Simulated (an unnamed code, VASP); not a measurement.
# Cross-check of LaH3 (Fm-3m) between VASP and the unnamed code

Aim: how closely do two programs agree when they are given the same cell, functional and k mesh? The cell is taken from a series of runs on this material, whose earlier steps may have relaxed, scaled, displaced or heated it; both programs get it as it stands.

Calculated with the unnamed code; plane waves, with VASP 6.6.1 beside it; PBE.

### 1. The starting structure

Symmetry: Fm-3m, No. 225, cubic system. Conventional cell: a = 5.573 Å, b = 5.573 Å, c = 5.573 Å, α = 90.00°, β = 90.00°, γ = 90.00°. Nearest to La lie 14 H at 2.41 to 2.79 Å. H has 8 H at 2.41 Å and 6 La at 2.79 Å nearest. Nearest to H lie 4 La at 2.41 Å and 4 H at 2.41 Å. Farther neighbours are not listed.

### 2. VASP: relaxation of cell and atoms, PBE

The relaxed volume is the usual yardstick between codes: in a stiff, nearly cubic crystal its relative difference is about their pressure difference at one cell divided by the bulk modulus.

Lines of VASP's logs that name or quote its potential files are left out.

INCAR

```
SYSTEM = LaH3
PREC = Accurate
ENCUT = 500
EDIFF = 1E-07
NELM = 200
ISMEAR = -1
SIGMA = 0.05
LREAL = .FALSE.
ALGO = Normal
GGA = PE
NBANDS = 13
LASPH = .TRUE.
LORBIT = 11
LWAVE = .FALSE.
LCHARG = .FALSE.
ISIF = 3
IBRION = 2
NSW = 80
EDIFFG = -0.005
GGA_COMPAT = .FALSE.
NELMIN = 4
LMAXMIX = 6
```

POSCAR

```
LaH3
1.0
    0.0000000000      2.7864790000      2.7864790000
    2.7864790000      0.0000000000      2.7864790000
    2.7864790000      2.7864790000      0.0000000000
La H
1 3
Direct
    0.0000000000      0.0000000000      0.0000000000
    0.5000000000      0.5000000000      0.5000000000
    0.7500000897      0.7500000897      0.7500000897
    0.2500000897      0.2500000897      0.2500000897
```

KPOINTS

```
Automatic mesh
0
Gamma
12 12 12
0 0 0
```

Potentials, in the order of the species: La and H (PBE family, release 64).

Run with:

```console
mpirun -np 1 vasp_std
```

Numbers of over 12 decimals in the logs are rounded to 6 here.

The program printed:

```text
[banner, memory and clock lines left out]
running    1 mpi-ranks, on    1 nodes
 distrk:  each k-point on    1 cores,    1 groups
 distr:  one band on    1 cores,    1 groups

 POSCAR found type information on POSCAR LaH
 POSCAR found :  2 types and       4 ions
 LDA part: xc-table for (Slater+PW92), standard interpolation
 POSCAR, INCAR and KPOINTS ok, starting setup
 FFT: planning ... GRIDC
 FFT: planning ... GRID_SOFT
 FFT: planning ... GRID
 WAVECAR not read
 entering main loop
       N       E                     dE             d eps       ncg     rms          rms(c)
DAV:   1     0.107280797109E+03    0.10728E+03   -0.49195E+03  1888   0.139E+03
DAV:   2    -0.946366280433E+01   -0.11674E+03   -0.11040E+03  2536   0.209E+02
DAV:   3    -0.176254930002E+02   -0.81618E+01   -0.80203E+01  2409   0.932E+01
DAV:   4    -0.180270463375E+02   -0.40155E+00   -0.40067E+00  3651   0.145E+01
DAV:   5    -0.180368046330E+02   -0.97583E-02   -0.97552E-02  3049   0.225E+00    0.554E+00
DAV:   6    -0.174506052566E+02    0.58620E+00   -0.99762E-01  3417   0.677E+00    0.271E+00
DAV:   7    -0.173342193903E+02    0.11639E+00   -0.55312E-01  3157   0.464E+00    0.714E-01
DAV:   8    -0.173376109632E+02   -0.33916E-02   -0.44063E-02  3465   0.241E+00    0.307E-01
DAV:   9    -0.173391875968E+02   -0.15766E-02   -0.21199E-02  3453   0.142E+00    0.203E-01
DAV:  10    -0.173376724515E+02    0.15151E-02   -0.70942E-03  3472   0.775E-01    0.267E-02
DAV:  11    -0.173376748515E+02   -0.24000E-05   -0.29779E-04  3676   0.148E-01    0.107E-02
DAV:  12    -0.173376701931E+02    0.46584E-05   -0.42049E-05  3454   0.639E-02    0.384E-03
DAV:  13    -0.173376701779E+02    0.15191E-07   -0.16952E-06  3537   0.136E-02    0.836E-04
DAV:  14    -0.173376701832E+02   -0.53744E-08   -0.51235E-08  2428   0.182E-03
   1 F= -.17337670E+02 E0= -.17337369E+02  d E =-.173377E+02
 curvature:   0.00 expect dE= 0.000E+00 dE for cont linesearch  0.000E+00
 trial: gam= 0.00000 g(F)=  0.497E-42 g(S)=  0.564E-03 ort = 0.000E+00 (trialstep = 0.100E+01)
 search vector abs. value=  0.564E-03
 bond charge predicted
       N       E                     dE             d eps       ncg     rms          rms(c)
DAV:   1    -0.173395263063E+02   -0.18561E-02   -0.44625E-02  3235   0.211E+00    0.191E-01
DAV:   2    -0.173381674427E+02    0.13589E-02   -0.38552E-03  3364   0.720E-01    0.701E-02
DAV:   3    -0.173380124607E+02    0.15498E-03   -0.81814E-04  3637   0.285E-01    0.236E-02
DAV:   4    -0.173380156817E+02   -0.32210E-05   -0.66000E-05  3426   0.766E-02    0.765E-03
DAV:   5    -0.173380170471E+02   -0.13654E-05   -0.18151E-05  3507   0.408E-02    0.607E-03
DAV:   6    -0.173380181253E+02   -0.10782E-05   -0.16243E-06  3435   0.160E-02    0.199E-03
DAV:   7    -0.173380184969E+02   -0.37167E-06   -0.47067E-07  3652   0.690E-03    0.312E-04
DAV:   8    -0.173380185097E+02   -0.12773E-07   -0.10258E-08  1824   0.125E-03
   2 F= -.17338019E+02 E0= -.17337710E+02  d E =-.348326E-03
 trial-energy change:   -0.000348  1 .order   -0.000346   -0.000564   -0.000128
 step:   1.2843(harm=  1.2949)  dis= 0.00000  next Energy=   -17.338037 (dE=-0.367E-03)
 bond charge predicted
       N       E                     dE             d eps       ncg     rms          rms(c)
DAV:   1    -0.173381596589E+02   -0.14116E-03   -0.36100E-03  3255   0.599E-01    0.546E-02
DAV:   2    -0.173380479731E+02    0.11169E-03   -0.32025E-04  3392   0.208E-01    0.198E-02
DAV:   3    -0.173380358599E+02    0.12113E-04   -0.63033E-05  3655   0.794E-02    0.670E-03
DAV:   4    -0.173380370319E+02   -0.11720E-05   -0.48944E-06  3399   0.207E-02    0.212E-03
DAV:   5    -0.173380373520E+02   -0.32008E-06   -0.12092E-06  3505   0.103E-02    0.162E-03
DAV:   6    -0.173380376576E+02   -0.30561E-06   -0.11252E-07  3344   0.426E-03    0.517E-04
DAV:   7    -0.173380377598E+02   -0.10214E-06   -0.21460E-08  2487   0.174E-03    0.771E-05
DAV:   8    -0.173380377640E+02   -0.42360E-08   -0.34498E-09  1521   0.489E-04
   3 F= -.17338038E+02 E0= -.17337727E+02  d E =-.367581E-03
 curvature:  -0.65 expect dE=-0.124E-07 dE for cont linesearch -0.124E-07
 trial: gam=-0.00579 g(F)=  0.217E-43 g(S)=  0.192E-07 ort = 0.329E-05 (trialstep = 0.106E+01)
 search vector abs. value=  0.101E-09
 reached required accuracy - stopping structural energy minimisation
```

Hardware: 1 MPI rank of Intel Xeon Platinum 8375C at 2.90GHz (Ice Lake), shared host.

Parts of OUTCAR (step 2):

```text
ion  position               nearest neighbor table
   1  0.000  0.000  0.000-
   2  0.500  0.500  0.500-
   3  0.750  0.750  0.750-
   4  0.250  0.250  0.250-

  LATTYP: Found a face centered cubic cell.
 ALAT       =     5.5729580000

 Subroutine GETGRP returns: Found 48 space group operations
 (whereof 48 operations were pure point group operations)

The static configuration has the point symmetry O_h .

 Found     72 irreducible k-points:

   k-points           NKPTS =     72   k-points in BZ     NKDIM =     72   number of bands    NBANDS=     13

   dimension x,y,z NGX =    30 NGY =   30 NGZ =   30
   dimension x,y,z NGXF=    60 NGYF=   60 NGZF=   60

   ENCUT  =  500.0 eV  36.75 Ry    6.06 a.u.   7.18  7.18  7.18*2*pi/ulx,y,z

   NELECT =      14.0000    total number of electrons

 k-points in reciprocal lattice and weights: Automatic mesh
   0.00000000  0.00000000  0.00000000       0.001
   0.08333333  0.00000000  0.00000000       0.005
   0.16666667  0.00000000  0.00000000       0.005
   0.25000000  0.00000000  0.00000000       0.005
   0.33333333  0.00000000  0.00000000       0.005
   0.41666667  0.00000000  0.00000000       0.005
   0.50000000  0.00000000  0.00000000       0.002
   0.08333333  0.08333333  0.00000000       0.003
   0.16666667  0.08333333  0.00000000       0.014
[...]
-0.33333333  0.50000000  0.16666667       0.007
  -0.25000000  0.50000000  0.25000000       0.003

 average (electrostatic) potential at core
       1 -96.9538       2 -28.8038       3 -29.1344       4 -29.1344

 E-fermi :   7.8706

 k-point     1 :       0.0000    0.0000    0.0000
  band No.  band energies     occupation
    ...
      2      -8.8363      2.00000
      3      -8.8363      2.00000
      4      -8.8363      2.00000
      5      -0.2513      2.00000
      6       4.7514      2.00000
      7       8.1457      0.00814
      8       8.1457      0.00814
      9       8.1457      0.00814
     10       8.1777      0.00429
     11       9.0336      0.00000
    ...

 k-point     2 :       0.0833    0.0000    0.0000
  band No.  band energies     occupation
    ...
      3      -8.8449      2.00000
      4      -8.8449      2.00000
      5      -0.0765      2.00000
      6       4.5028      2.00000
      7       7.7498      1.83626
      8       8.1978      0.00288
      9       8.1978      0.00288
     10       8.4740      0.00001
     11       9.0218      0.00000
     12       9.0218      0.00000
    ...

 k-point     3 :       0.1667    0.0000    0.0000
  band No.  band energies     occupation
    ...
      3      -8.8685      2.00000
      4      -8.8685      2.00000
      5       0.3924      2.00000
      6       4.0183      2.00000
      7       7.0499      2.00000
      8       8.2942      0.00042
      9       8.2942      0.00042
     10       9.0004      0.00000
     11       9.0004      0.00000
     12       9.0357      0.00000
    ...

  Total       -0.0007276     -0.0007276     -0.0007276      0.0000000      0.0000000      0.0000000
  in kB       -0.0270993     -0.0270993     -0.0270993      0.0000000      0.0000000      0.0000000
  external PRESSURE =      -0.0270993 kB  Pullay stress =       0.0000000 kB

  energy-cutoff  :      500.00
  volume of cell :       43.02
      direct lattice vectors                 reciprocal lattice vectors
     0.000000000  2.781090253  2.781090253    -0.179785607  0.179785607  0.179785607
     2.781090253  0.000000000  2.781090253     0.179785607 -0.179785607  0.179785607
     2.781090253  2.781090253 -0.000000000     0.179785607  0.179785607 -0.179785607

 POSITION                                       TOTAL-FORCE (eV/Angst)
 -----------------------------------------------------------------------------------
      0.00000      0.00000      0.00000        -0.000000     -0.000000      0.000000
      2.78109      2.78109      2.78109         0.000000     -0.000000     -0.000000
      4.17164      4.17164      4.17164         0.000000     -0.000000      0.000000
      1.39055      1.39055      1.39055        -0.000000      0.000000     -0.000000
 -----------------------------------------------------------------------------------
    total drift:                               -0.000041     -0.000041     -0.000041

  FREE ENERGIE OF THE ION-ELECTRON SYSTEM (eV)
  ---------------------------------------------------
  free  energy   TOTEN  =       -17.3380377640 eV

  energy  without entropy=      -17.3374161645  energy(sigma->0) =      -17.33772696

 reached required accuracy - stopping structural energy minimisation

 total charge
# of ion       s       p       d       f       tot
--------------------------------------------------
    1        2.014   5.676   0.610   0.179   8.480
    2        0.489   0.003   0.000   0.000   0.492
    3        0.555   0.004   0.000   0.000   0.559
    4        0.555   0.004   0.000   0.000   0.559
--------------------------------------------------
tot          3.614   5.688   0.610   0.179  10.091

[... 3 further parts left out ...]
```

The run keeps the 48 symmetry operations of its start, so it cannot find a distortion of lower symmetry.

### 3. The unnamed code: relaxation of cell and atoms, PBE

The unnamed code runs on its default PAW (the set named soft_2) files.

The same cell, functional, mesh and smearing now go to the unnamed code.

input.yaml

```yaml
crystal:
  lattice:
    - [0.0, 2.7864794, 2.7864794]
    - [2.7864794, 0.0, 2.7864794]
    - [2.7864794, 2.7864794, 0.0]
  atoms:
    - { symbol: La, position: [0.0, 0.0, 0.0] }
    - { symbol: H, position: [0.5, 0.5, 0.5] }
    - { symbol: H, position: [0.75, 0.75, 0.75] }
    - { symbol: H, position: [0.25, 0.25, 0.25] }
basis:
  ecutwfc: 420
  xc_grid: 2
hamiltonian:
  xc: pbe
kpoints:
  mp_grid: { grid: [12, 12, 12] }
scf:
  occupations: { method: fermi_dirac, width: 0.05 }
  max_iter: 150
output:
  forces: true
  stress: true
relax:
  f_tol: 0.01
  max_steps: 60
  cell: {}
checkpoint:
  write: "../pbe.run"
  compress: false
  write_wavefunctions: false
  write_every: 100000
```

Run with:

```console
dft run input.yaml --threads 1 --pin off --max-ram 2355MiB --backend cpu --events-out ev --progress --plain --runs-dir out
```

The program printed:

```text
Engine: dft, x86_64-unknown-linux-gnu
Pseudopotentials: kind: paw
Pseudopotential: La, paw, valence charge 11, recommended cutoff 420 eV (normal), La.paw
Pseudopotential: H, paw, valence charge 1, recommended cutoff 420 eV (normal), H.paw
Functional definition: PBE
  parameter kappa = 0.804
  parameter beta = 0.066725
  exchange = pbe_x(kappa = kappa, mu = beta*pi^2/3)
  correlation = pbe_c(beta = beta)
Crystal: 4 atoms, lattice volume = 43.271 Å³
Basis set: ecut = 420 eV, 869 PW (Γ), exchange–correlation on 54×54×54 points (8 copies of the dense FFT grid, shifted against one another)
Bands: 11, of which v1, the nominal top of the filled ones, is band 7 counted from 1 (6 counted from 0)
Symmetry: 48 space group operations
Space group: Fm-3m (ITA 225), of the structure as read, at distance tolerance 3.5e-5 Å
k-points: 72 of 1728
Non-local potential: La, projectors of the file, l = 0: 3, l = 1: 2, l = 2: 2, l = 3: 3
Non-local potential: H, projectors of the file, l = 0: 2, l = 1: 1
PAW form: soft (Blöchl's): semilocal exchange-correlation on the pseudo side does not see the compensation charge
PAW one-centre angular grid: La, 590 points (default); XC on 64 Gauss nodes
PAW one-centre angular grid: H, 110 points (default); XC on 64 Gauss nodes
Initial density: superposition of atomic densities (neutral atoms: chi_scale 0, normalization atom), corrected by the library's trained network
Initial wavefunctions: pseudopotential atomic-orbital guess
Functional: x = pbe(κ = 0.804, μ = 0.219515), c = pbe(β = 0.066725)
SCF iter   1: F=—  HF=-6299.992640 eV  |F-HF|=—  |Δ(HF+E_count)|=         —  Δρ=2.82e-3  dr2=2.41e-3  ethr=1.77e-3  ⟨swp⟩=3.8  Hψ=3666  notcnv=0
preconditioner: auto → none  [insulator: Δε(μ)=0.240 eV  Ē_g=11.863 eV  σ=0.050 eV  W_gap=0.83  n_scr=14 (ndim 8)  ℏωp=19.6 eV  f_vac=0.000  D(μ)=0.06/eV (n_scr^D=0)  ε∞_Penn≈3.7]
SCF iter   2: F=—  HF=-6299.992484 eV  |F-HF|=—  |Δ(HF+E_count)|=   1.55e-4  Δρ=1.09e-3  dr2=1.58e-4  ethr=1.72e-5  ⟨swp⟩=2.6  Hψ=1769  notcnv=0
SCF iter   3: F=—  HF=-6299.992726 eV  |F-HF|=—  |Δ(HF+E_count)|=   2.42e-4  Δρ=3.60e-4  dr2=1.50e-5  ethr=1.13e-6  ⟨swp⟩=2.4  Hψ=1224  notcnv=0
SCF iter   4: F=—  HF=-6299.992758 eV  |F-HF|=—  |Δ(HF+E_count)|=   3.20e-5  Δρ=5.08e-5  dr2=1.48e-6  ethr=1.07e-7  ⟨swp⟩=2.0  Hψ=1233  notcnv=0
iter 5 did not close the SCF: its close was put off for the readings that it lacked (scf_convergence_deferred on its scf_iter line)
SCF iter   5: F=-6299.992758 eV  HF=-6299.992758 eV  |F-HF|=2.12e-8  |Δ(HF+E_count)|=   3.90e-7  Δρ=1.15e-5  dr2=2.27e-8  ethr=1.06e-8  ⟨swp⟩=2.0  Hψ=1190  notcnv=0
SCF iter   6: F=-6299.992758 eV  HF=-6299.992758 eV  |F-HF|=1.08e-9  |Δ(HF+E_count)|=   2.69e-8  Δρ=1.87e-6  dr2=5.03e-10  ethr=1.62e-10  ⟨swp⟩=2.1  Hψ=2621  notcnv=0
SCF 1 converged in 6 iterations: F = -6299.992758 eV  dr2 = 5.03e-10
  greatest PAW one-centre occupation: 0.972 electrons in one spin orbital (limit 2), on the La atom at site 0 (counted from 0), in its partial waves of l = 0
relax step   1: F+E_penalty+E_count = -6299.99275783 eV  Δ(F+E_penalty+E_count) = +0.000e0 eV  max|allowed force component| = 2.711e-19 eV/Å  Δτ_max = 0.0000 Å  P = -0.171 GPa  Ω = 43.271 Å³  (6 SCF iters, dr2 threshold 1.00e-7 eV, accepted)
[...]
relax step   2: F+E_penalty+E_count = -6299.99286313 eV  Δ(F+E_penalty+E_count) = -1.053e-4 eV  max|allowed force component| = 2.674e-18 eV/Å  Δτ_max = 0.0000 Å  P = +0.289 GPa  Ω = 43.021 Å³  energy of the carried Pulay correction = +1.962e-4 eV  (4 SCF iters, dr2 threshold 7.27e-8 eV, rejected (line search))
[...]
relax step   3: F+E_penalty+E_count = -6299.99288059 eV  Δ(F+E_penalty+E_count) = -1.228e-4 eV  max|allowed force component| = 1.590e-18 eV/Å  Δτ_max = 0.0000 Å  P = -0.001 GPa  Ω = 43.178 Å³  energy of the carried Pulay correction = +7.289e-5 eV  (6 SCF iters, accepted)
[...]
relax step   4: F+E_penalty+E_count = -6299.99283044 eV  Δ(F+E_penalty+E_count) = +5.015e-5 eV  max|allowed force component| = 2.241e-18 eV/Å  Δτ_max = 0.0000 Å  P = -0.002 GPa  Ω = 43.178 Å³  stress off target by 2.31e-3 GPa  SCF on the basis re-selected at this cell (its energy is not comparable with the rows above)  (3 SCF iters)
basis re-selected at this cell: Δ(F+E_penalty+E_count) = +5.015e-5 eV, ΔP = -0.001 GPa vs the last step (what re-selecting the basis moved, of the pressure what is left beyond the Pulay correction that the steps carried, after the strain that the cell walked since its last selection, with what the two solves' SCF thresholds leave and, on support functions, any second-order correction that the steps lacked; it is no m [...]
SCF converged after 3 iterations
Free energy (F): -6299.992830 eV
Harris-Foulkes:  -6299.992830 eV  (|F-HF|=1.18e-11)
Internal energy: -6299.992247 eV  (E = F + TS)
E sigma→0 (E₀):  -6299.992539 eV
Entropy (-TS):   -0.000584 eV (-0.146 meV/atom)
Fermi energy:    10.719838 eV
--- Per-component energies (eV) ---
  E_band       = -46.683661
  E_kinetic    = 232.016138
  E_local      = -327.258172  (includes V_loc(G=0)·N_el)
  E_nonlocal   = 100.454658
  E_hartree    = 98.782978
  E_xc         = -166.781147
  E_vxc        = -183.079584  (∫ρ·V_xc dr)
  E_paw        = -5418.611352  (= ΣΔE_a)
  E_vpaw       = -66.379182  (= ΣTr[D̂ρ^β])
  E_aug_tail   = -0.003407  (compensation charges beyond the density's cutoff)
  E_ewald      = -818.591944
  E_smearing   = -0.000584  (= −TS)
  E_closure    = -0.000000  (closes the sum)
  Σ components = -6299.992830   (vs F -6299.992830, Δ=0.00e0)
--- Forces (eV/Å), atoms counted from 1 ---
  atom   1  La    -0.00000000     0.00000000    -0.00000000
  atom   2  H      0.00000000    -0.00000000    -0.00000000
  atom   3  H      0.00000000    -0.00000000    -0.00000000
  atom   4  H     -0.00000000     0.00000000     0.00000000
  max |Σ_I F_I| component: 8.67e-19 eV/Å
--- Stress (GPa, compression-positive) ---
       -0.002310      -0.000000      -0.000000
       -0.000000      -0.002310      -0.000000
       -0.000000       0.000000      -0.002310
  P = ⅓ Tr σ = -0.0023 GPa (-0.023 kbar)
--- Relaxed structure (3 steps of the walk, 2 accepted, 1 SCFs on fresh bases) ---
  F+E_penalty+E_count = -6299.99283044 eV   max|allowed force component| = 2.241e-18 eV/Å   (the final SCF, on the basis selected at the relaxed cell)
  cell:  # Å, volume = 43.1780 Å³
    - [0, 2.784481, 2.784481]
    - [2.784481, 0, 2.784481]
    - [2.784481, 2.784481, 0]
  atoms:
    - { symbol: La, position: [0, 0, 0] }
    - { symbol: H, position: [0.5, 0.5, 0.5] }
    - { symbol: H, position: [0.750000, 0.750000, 0.750000] }
    - { symbol: H, position: [0.25, 0.25, 0.25] }
```

Elapsed: 2.5 s, on 1 thread of AMD EPYC 9R45 (Zen 5), shared host; peak memory 0.41 GiB.

### 4. Side by side

Known differences besides the potentials themselves: the cutoff is 420 eV in the unnamed code and 500 eV in VASP; the unnamed code adds a Pulay correction to the stress that steers its cell, VASP none. Total energies have different zeros and are not compared.

The two programs side by side:

| quantity | unnamed code | VASP | difference |
| --- | --- | --- | --- |
| volume (Å³) | 43.18 | 43.02 | +0.37 % |
| edge a after relaxation, in the typed setting (Å) | 3.938 | 3.933 | +0.12 % |

### 5. What came out

* difference in volume (relaxation of cell and atoms, PBE): 0.37 %

In words: The difference in volume is 0.37 % (relaxation of cell and atoms, PBE), within the 1.2 % picked in this series as the mark of a large difference, as far as the stopping tolerances let one tell. How closely two codes agree says nothing of how well the functional describes the real material.

[Lines on the potential files, build, host, timing and source positions are cut from VASP's logs without a mark.]

[Logs are printed without paths, hosts, clocks, repeated set-up lines and the standing remarks that a program may print on its own settings, such as how far it seeks lower states.]

[Hosts, paths, dates, database ids (printed as entryN), source tags and the programs' standing remarks are cut or masked in the printed files.]

[VASP runs that did not converge can be left out without a line of their own.]
